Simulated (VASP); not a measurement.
# VASP on Cs3Ba: levels and jobs varied, part 3 of 3

Several runs on Cs3Ba, each with its own level, job or cell. The cell is invented: it takes the structure of a Materials Project entry for K3Ba (space group 221 there), with some of its atoms replaced by other elements, volume scaled by an estimate. It may not be a known or stable phase.

VASP 6.6.1, plane waves and PAW; the level of theory is named at each step.

Still holding for the runs below: This run has no spin polarisation. Its electron count is odd, so without a moment it is a metal by construction. The k-mesh is coarse for a metal.

So far, pressure (GPa): step 2 (relaxation of the start cell, PBE) 0.0128; step 4 (relaxing cell and atoms (RPBE, cell strained)) 0.00193.

### 5. A single point (BLYP + D3 + SOC, through ASE), changed input

This step: BLYP with D3, spin-orbit coupling; plane waves and PAW (Ba_sv, Cs_sv); invented cell (VASP 6.6.1).

A single point gives energy, forces and stress at these settings. BLYP comes from molecular chemistry and underbinds dense solids. A dispersion term adds the long-range attraction that semilocal functionals lack. D3 makes the C6 coefficients depend on coordination; zero damping switches the term off at short range. Spin-orbit coupling needs spinors and the noncollinear program, where each band holds one electron. Some settings are moved from the usual, to see what they do.

The input, run.py:

```python
import numpy as np
from ase.calculators.vasp import Vasp
from ase.io import read
from ase.dft.bandgap import bandgap

atoms = read('structure.vasp')

calc = Vasp(
    xc='blyp',
    pp='PBE',
    prec='Accurate',
    encut=400,
    ediff=1e-06,
    nelm=100,
    ismear=1,
    sigma=0.1,
    lreal=False,
    algo='Normal',
    ivdw=11,
    vdw_s6=1.0,
    vdw_s8=1.682,
    vdw_sr=1.094,
    lnoncollinear=True,
    nbands=48,
    gga_compat=False,
    lasph=True,
    lsorbit=True,
    lorbit=11,
    lwave=False,
    lcharg=False,
    kpar=2,
    isif=2,
    pp_version='64',
    setups={'Ba': '_sv', 'Cs': '_sv'},
    kpts=(4, 4, 4),
    gamma=True,
    txt='vasp.out',
    custom={'VDW_SR8': '1', 'MAGMOM': '0 0 0 0 0 0 0 0 0 0 0 0'},
)
atoms.calc = calc

print("energy (eV):", round(atoms.get_potential_energy(), 6))
print("Fermi level (eV):", round(calc.get_fermi_level(), 4))
print("forces (eV/A):")
print(np.round(atoms.get_forces(), 4))
print("stress (GPa, Voigt, tension positive):", np.round(atoms.get_stress() * 160.21766, 3))
gap, p1, p2 = bandgap(calc, direct=False)
print("gap on the mesh (eV):", round(gap, 4))
```

The input, structure.vasp:

```
Cs3Ba
1.0
    7.3871610000      0.0000000000      0.0000000000
    0.0000000000      7.3871610000      0.0000000000
    0.0000000000      0.0000000000      7.3871610000
Ba Cs
1 3
Direct
    0.0000000000      0.0000000000      0.0000000000
    0.0000000000      0.5000000000      0.5000000000
    0.5000000000      0.0000000000      0.5000000000
    0.5000000000      0.5000000000      0.0000000000
```

PAW data sets: Ba_sv and Cs_sv (PBE family, release 64).

Launch:

```console
$ export ASE_VASP_COMMAND="mpirun -np 2 vasp_ncl"
$ python run.py
```

What it wrote:

```text
energy (eV): -3.902913
Fermi level (eV): 1.0824
forces (eV/A):
[[0. 0. 0.]
 [0. 0. 0.]
 [0. 0. 0.]
 [0. 0. 0.]]
stress (GPa, Voigt, tension positive): [-0.278 -0.278 -0.278  0.    -0.     0.   ]
gap on the mesh (eV): 0.0
```

Elapsed: 3 min, on 2 MPI ranks of Intel Xeon 6975P-C (Granite Rapids), shared host; peak memory 1.7 GiB.

ASE turned this into the INCAR:

```
AGGAC = 1.000000
AGGAX = 1.000000
ALDAC = 0.000000
ENCUT = 400.000000
SIGMA = 0.100000
VDW_S6 = 1.000000
VDW_S8 = 1.682000
VDW_SR = 1.094000
ALDAX = 1.000000
EDIFF = 1.00e-06
ALGO = Normal
GGA = B5
PREC = Accurate
ISIF = 2
ISMEAR = 1
KPAR = 2
LORBIT = 11
NBANDS = 48
NELM = 100
IVDW = 11
LASPH = .TRUE.
LCHARG = .FALSE.
LWAVE = .FALSE.
LSORBIT = .TRUE.
LNONCOLLINEAR = .TRUE.
GGA_COMPAT = .FALSE.
LREAL = .FALSE.
VDW_SR8 = 1  # <Custom ASE key>
MAGMOM = 0 0 0 0 0 0 0 0 0 0 0 0  # <Custom ASE key>
```

ASE turned this into the KPOINTS:

```
KPOINTS created by Atomic Simulation Environment
0
Gamma
4 4 4
0 0 0
```

VASP's own log, vasp.out:

```text
[banner, memory and clock lines left out]
running    2 mpi-ranks, on    1 nodes
 distrk:  each k-point on    1 cores,    2 groups
 distr:  one band on    1 cores,    1 groups

 POSCAR found type information on POSCAR BaCs
 POSCAR found :  2 types and       4 ions
 [... a notice as in an earlier step ...]

 LDA part: xc-table for (Slater(with rela. corr.)+VWN5), standard interpolation
 POSCAR, INCAR and KPOINTS ok, starting setup
 FFT: planning ... GRIDC
 FFT: planning ... GRID_SOFT
 FFT: planning ... GRID
 WAVECAR not read
 entering main loop
       N       E                     dE             d eps       ncg     rms          rms(c)
DAV:   1     0.289430413332E+03    0.28943E+03   -0.11354E+04   992   0.946E+02
DAV:   2     0.380626909318E+02   -0.25137E+03   -0.24786E+03  1296   0.202E+02
DAV:   3    -0.190080870630E+01   -0.39963E+02   -0.39663E+02  1352   0.829E+01
DAV:   4    -0.298411711374E+01   -0.10833E+01   -0.10685E+01  1216   0.151E+01
DAV:   5    -0.301226780186E+01   -0.28151E-01   -0.27828E-01  1480   0.187E+00    0.138E+00
DAV:   6    -0.296372941395E+01    0.48538E-01   -0.12422E-01  1240   0.822E-01    0.762E-01
DAV:   7    -0.295759703374E+01    0.61324E-02   -0.45783E-02  1248   0.592E-01    0.517E-01
DAV:   8    -0.295817863145E+01   -0.58160E-03   -0.30188E-03  1240   0.225E-01    0.191E-01
DAV:   9    -0.295895592645E+01   -0.77730E-03   -0.30958E-03  1152   0.271E-01    0.353E-02
DAV:  10    -0.295902221481E+01   -0.66288E-04   -0.17126E-04  1320   0.445E-02    0.181E-02
DAV:  11    -0.295911679369E+01   -0.94579E-04   -0.22034E-04  1120   0.512E-02    0.468E-03
DAV:  12    -0.295912353792E+01   -0.67442E-05   -0.15439E-05  1208   0.975E-03    0.341E-03
DAV:  13    -0.295912971144E+01   -0.61735E-05   -0.17280E-05   920   0.102E-02    0.230E-03
DAV:  14    -0.295913081212E+01   -0.11007E-05   -0.66457E-06   832   0.633E-03    0.856E-04
DAV:  15    -0.295913093250E+01   -0.12038E-06   -0.45472E-07   848   0.179E-03
   1 F= -.39021993E+01 E0= -.39029130E+01  d E =0.214087E-02  mag=     0.0000    -0.0000    -0.0000
```

Parts of OUTCAR (step 5):

```text
   k-points           NKPTS =     10   k-points in BZ     NKDIM =     10   number of bands    NBANDS=     48

   NELECT =      37.0000    total number of electrons

 E-fermi :   1.0824

 k-point     1 :       0.0000    0.0000    0.0000
  band No.  band energies     occupation
    ...
     34      -0.8651      1.00000
     35       0.9952      1.00620
     36       0.9952      1.00620
     37       0.9952      1.00620
     38       0.9952      1.00620
     39       1.1735     -0.01324
     40       1.1735     -0.01324
     41       1.5227     -0.00000
     42       1.5227     -0.00000
     43       1.5227     -0.00000
    ...

 Edisp (eV)   -0.94307

  Total       0.70013     0.70013     0.70013    -0.00000    -0.00000     0.00000
  in kB       2.78263     2.78263     2.78263    -0.00000    -0.00000     0.00000
  external pressure =        2.78 kB  Pullay stress =        0.00 kB

  FREE ENERGIE OF THE ION-ELECTRON SYSTEM (eV)
  ---------------------------------------------------
  free  energy   TOTEN  =        -3.9021993436 eV

  energy  without entropy=       -3.9043402121  energy(sigma->0) =       -3.90291297

 Spin-Orbit-Coupling matrix elements
 Ion:    1  E_soc:     -0.3943176
 Ion:    2  E_soc:     -0.3288769
 Ion:    3  E_soc:     -0.3288769
 Ion:    4  E_soc:     -0.3288769

 magnetization (x)
# of ion       s       p       d       tot
------------------------------------------
    1        0.000  -0.000  -0.000  -0.000
    2        0.000  -0.000   0.000   0.000
    3        0.000  -0.000  -0.000  -0.000
    4        0.000   0.000   0.000   0.000
--------------------------------------------------
tot          0.000  -0.000  -0.000  -0.000

 magnetization (y)
# of ion       s       p       d       tot
------------------------------------------
    1        0.000   0.000   0.000   0.000
    2       -0.000   0.000   0.000   0.000
    3       -0.000   0.000  -0.000  -0.000
    4       -0.000  -0.000   0.000  -0.000
--------------------------------------------------
tot         -0.000   0.000  -0.000  -0.000

 magnetization (z)
# of ion       s       p       d       tot
------------------------------------------
    1       -0.000   0.000  -0.000  -0.000
    2        0.000   0.000   0.000   0.000
    3       -0.000  -0.000   0.000  -0.000
    4        0.000  -0.000  -0.000  -0.000
--------------------------------------------------
tot         -0.000  -0.000  -0.000  -0.000

[... 7 parts as in an earlier step ...]

[... 10 further parts left out ...]
```

Dispersion corrections of this kind ignore metallic screening and tend to overbind metals.

This step gave:

```yaml
scf_cycles: 15
bands: 48
irreducible_k_points: 10
symmetry_operations: 48
free_energy_toten: -3.902 eV
energy_at_zero_smearing: -3.903 eV
fermi_energy: 1.082 eV
pressure: 0.2783 GPa
```

On-site spin-orbit energy by atom:

```
atom  on-site spin-orbit energy (eV)
 Ba1                          -0.394
 Cs2                          -0.329
 Cs3                          -0.329
 Cs4                          -0.329
```

The pressure is 0.28 GPa and the largest force 0.000 eV/Å.

### 6. Outcome

```
relaxed volume (PBE, 3×3×3 mesh)                                                         : 100.8 Å³/atom
relaxed conventional cell a, b, c (PBE, 3×3×3 mesh)                                      : 7.387, 7.387, 7.387 Å
space group after relaxing, within 0.02 Å (held by the run) (PBE, 3×3×3 mesh)            : Pm-3m (No. 221)
pressure (PBE, 3×3×3 mesh)                                                               : 0.0128 GPa
relaxed volume (RPBE, 3×3×3 mesh, cell strained, ferromagnetic start)                    : 110.9 Å³/atom
relaxed conventional cell a, b, c (RPBE, 3×3×3 mesh, cell strained, ferromagnetic start) : 7.536, 7.649, 7.698 Å
space group after relaxing, within 0.02 Å (lengths above averaged to it)                 : Pmmm (No. 47)
```

What this shows: Total energies from different functionals or data sets have different zeros and can't be compared. Relaxing cell and atoms (RPBE, cell strained): The cell grew by 10.1 % in volume. Relaxing cell and atoms (RPBE, cell strained): Of the spin moment in the PAW sphere by atom, the largest in size is 0.0780 μB, on Ba1. A single point (BLYP + D3 + SOC, through ASE), changed input: Of the on-site spin-orbit energy by atom, the largest in size is -0.394 eV, on Ba1; means by element: Ba -0.394, Cs -0.329. The k-sampling is coarse for a metal, so the Fermi level, moments, pressures and the shape of the cell carry errors. With an odd electron count and no spin the cell is a metal by construction. No search among competing phases was made. All values are for a static lattice at zero temperature.

[Lines on the potential files, build, host, timing and source positions are cut from VASP's logs without a mark.]

[Logs are printed without paths, hosts, clocks, repeated set-up lines and the standing remarks that a program may print on its own settings, such as how far it seeks lower states.]

[Hosts, paths, dates, database ids (printed as entryN), source tags and the programs' standing remarks are cut or masked in the printed files.]

[A measured line is paired with the nearest computed mode of its activity, which favours agreement.]

[In band tables of VASP the shares of atoms and orbitals are scaled to a sum of 1 inside the atoms' spheres.]
